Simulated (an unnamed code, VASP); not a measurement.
# Cross-check of SnS between VASP and the unnamed code, part 2 of 2

Aim: how closely do two programs agree when they are given the same cell, functional and k mesh? The cell is taken from a series of runs on this material, whose earlier steps may have relaxed, scaled, displaced or heated it; both programs get it as it stands.

VASP 6.6.1 and the unnamed code.

So far: Starting point; the unnamed code: single point, LDA; VASP: single point, LDA; Differences; the unnamed code: single point, PBE; VASP: single point, PBE.

### 7. Comparison

Both answers:

| quantity | unnamed code | VASP | difference |
| --- | --- | --- | --- |
| gap on the k mesh (eV) | 1.621 | 1.620 | +0.001 |

A gap on the mesh is an upper bound, since the band edges may lie between its points. Where the cell holds vacuum, a pressure given here is an average over it and none of the material.

### 8. The unnamed code: single point, PBEsol

A single point takes one fixed geometry, so differences don't come from the geometry; what else differs is listed under the comparison.

The cell is taken from a series of runs on this material, whose earlier steps may have relaxed, scaled, displaced or heated it; both programs get it as it stands.

Input file input.yaml:

```yaml
crystal:
  lattice:
    - [4.333209989, 0.0, 0.0]
    - [0.0, 4.0664074437, 0.0]
    - [0.0, 0.0, 17.86]
  atoms:
    - { symbol: Sn, position: [0.0078833684, 0.0, 0.5799282411] }
    - { symbol: Sn, position: [0.5078833684, 0.5, 0.4200717589] }
    - { symbol: S, position: [0.0912166316, 0.0, 0.4361547751] }
    - { symbol: S, position: [0.5912166316, 0.5, 0.5638452249] }
kpoints:
  mp_grid: { grid: [6, 7, 1] }
scf:
  occupations: { method: fixed }
hamiltonian:
  xc: pbesol
  pseudopotentials: { kind: paw }
output:
  optics:
    e_range: [0, 15]
    de: 0.05
    sigma: 0.15
    nscf_kmesh: { grid: [12, 12, 1] }
    bands: { spectra_wanted_up_to: 15 }
```

Launch:

```sh
$ dft run input.yaml --threads 4 --pin off --max-ram 8192MiB --backend cpu --events-out ev --progress --plain --runs-dir out
```

Numbers of over 12 decimals in the logs are rounded to 6 here.

The program printed:

```text
[...]
Crystal: 4 atoms, lattice volume = 314.704 Å³
Basis set: ecut = 420 eV, 6141 PW (Γ)
Bands: 24, of which v1, the nominal top of the filled ones, is band 20 counted from 1 (19 counted from 0)
Symmetry: 4 space group operations
[...]
k-points: 16 of 42 (time reversal used)
[...]
Fermi energy:    -0.966757 eV
[...]
--- Band table (eV; the first three rows and the last of 16) ---
  k-point 0: bands = [... 16 lower, -3.8013, -2.5312, -2.5222, -0.9973, 0.8767, 2.4289, 2.9857, 3.2150]
  k-point 1: bands = [... 16 lower, -3.6406, -2.5382, -2.1226, -1.1077, 1.0360, 2.4472, 2.7872, 2.9164]
  k-point 2: bands = [... 16 lower, -3.2304, -2.4547, -1.4825, -1.4225, 1.1317, 1.5088, 2.1928, 2.5035]
  k-point 15: bands = [... 16 lower, -3.9021, -3.9021, -2.2942, -2.2942, 2.6782, 2.6782, 3.5682, 3.5682]
[key lines of the parts left out:]
SCF converged after 10 iterations
Free energy (F): -13670.859183 eV
```

Elapsed: 85 s, on 4 threads of Arm Neoverse V2, shared host; peak memory 1.7 GiB.

### 9. VASP: single point, PBEsol

The same cell, functional and mesh now go to VASP, with its own data sets.

Input file INCAR:

```
SYSTEM = SnS
PREC = Accurate
ENCUT = 400
EDIFF = 1E-06
NELM = 120
ISMEAR = 0
SIGMA = 0.01
LREAL = .FALSE.
ALGO = Normal
GGA = PS
NBANDS = 26
LORBIT = 11
LWAVE = .FALSE.
LCHARG = .FALSE.
ISIF = 2
LASPH = .TRUE.
GGA_COMPAT = .FALSE.
EFERMI = MIDGAP
KPAR = 2
```

Input file POSCAR:

```
SnS
1.0
    4.3332099890      0.0000000000      0.0000000000
    0.0000000000      4.0664074437      0.0000000000
    0.0000000000      0.0000000000     17.8600000000
Sn S
2 2
Direct
    0.0078833684      0.0000000000      0.5799282411
    0.5078833684      0.5000000000      0.4200717589
    0.0912166316      0.0000000000      0.4361547751
    0.5912166316      0.5000000000      0.5638452249
```

Input file KPOINTS:

```
Automatic mesh
0
Gamma
6 7 1
0 0 0
```

The projector-augmented-wave data sets are Sn_d and S (PBE family, release 64).

Launch:

```sh
$ mpirun -np 2 vasp_std
```

The program printed:

```text
[banner, memory and clock lines left out]
running    2 mpi-ranks, on    1 nodes
[...]
[... a notice as in an earlier step ...]

 LDA part: xc-table for (Slater+PW92), standard interpolation
 POSCAR, INCAR and KPOINTS ok, starting setup
[...]
entering main loop
       N       E                     dE             d eps       ncg     rms          rms(c)
DAV:   1     0.289682876976E+03    0.28968E+03   -0.16301E+04   944   0.115E+03
DAV:   2     0.166645691874E+02   -0.27302E+03   -0.26853E+03   978   0.287E+02
DAV:   3    -0.181611243932E+02   -0.34826E+02   -0.34661E+02  1040   0.122E+02
DAV:   4    -0.194750477140E+02   -0.13139E+01   -0.13087E+01   994   0.276E+01
[...]
DAV:  20    -0.187586000473E+02   -0.68868E-05   -0.47359E-07   742   0.205E-03    0.276E-04
DAV:  21    -0.187586023008E+02   -0.22535E-05   -0.16615E-07   724   0.123E-03    0.176E-04
DAV:  22    -0.187586025205E+02   -0.21965E-06   -0.96841E-09   646   0.499E-04
   1 F= -.18758603E+02 E0= -.18758603E+02  d E =0.000000E+00
```

Parts of OUTCAR (step 9):

```text
  Total       -1.7515243     -1.7223841     -1.0714570      0.0000000      0.0000000      0.0000000
  in kB       -8.9171213     -8.7687664     -5.4548555      0.0000000      0.0000000      0.0000000
  external PRESSURE =      -7.7135810 kB  Pullay stress =       0.0000000 kB

 POSITION                                       TOTAL-FORCE (eV/Angst)
 -----------------------------------------------------------------------------------
      0.03416      0.00000     10.35752        -0.037333      0.000000     -0.255619
      2.20077      2.03320      7.50248        -0.037333      0.000000      0.255619
      0.39526      0.00000      7.78972         0.037333      0.000000      0.130969
      2.56187      2.03320     10.07028         0.037333      0.000000     -0.130969
 -----------------------------------------------------------------------------------
    total drift:                               -0.000624      0.000000      0.000003

  FREE ENERGIE OF THE ION-ELECTRON SYSTEM (eV)
  ---------------------------------------------------
  free  energy   TOTEN  =       -18.7586025205 eV

  energy  without entropy=      -18.7586025205  energy(sigma->0) =      -18.75860252

[... 2 parts as in an earlier step ...]

[... 1 further part left out ...]
[key lines of the parts left out:]
E-fermi :  -0.8311
```

### 10. Side by side

What differs besides the data sets and the points named for the pairs above, as far as they apply: the unnamed code makes its cores anew for this functional, VASP keeps those of its PBE data sets. Total energies have different zeros and are not compared.

Compared:

| quantity | unnamed code | VASP | difference |
| --- | --- | --- | --- |
| gap on the k mesh (eV) | 1.535 | 1.534 | 0.000 |

A gap on the mesh is an upper bound, since the band edges may lie between its points. Where the cell holds vacuum, a pressure given here is an average over it and none of the material.

### 11. Summary of results

```yaml
difference_in_gap_on_the_k_mesh_single_point_lda: 0.0060 eV
difference_in_gap_on_the_k_mesh_single_point_pbe: 9.4e-4 eV
difference_in_gap_on_the_k_mesh_single_point_pbesol: 3.4e-4 eV
```

What this shows: The difference in gap on the k mesh is 0.0060 eV (single point, LDA), within the 0.08 eV picked in this series as the mark of a large difference. How closely two codes agree says nothing of how well the functional describes the real material.

[Lines on the potential files, build, host, timing and source positions are cut from VASP's logs without a mark.]

[Logs are printed without paths, hosts, clocks, repeated set-up lines and the standing remarks that a program may print on its own settings, such as how far it seeks lower states.]

[Hosts, paths, dates, database ids (printed as entryN), source tags and the programs' standing remarks are cut or masked in the printed files.]

[VASP runs that did not converge can be left out without a line of their own.]
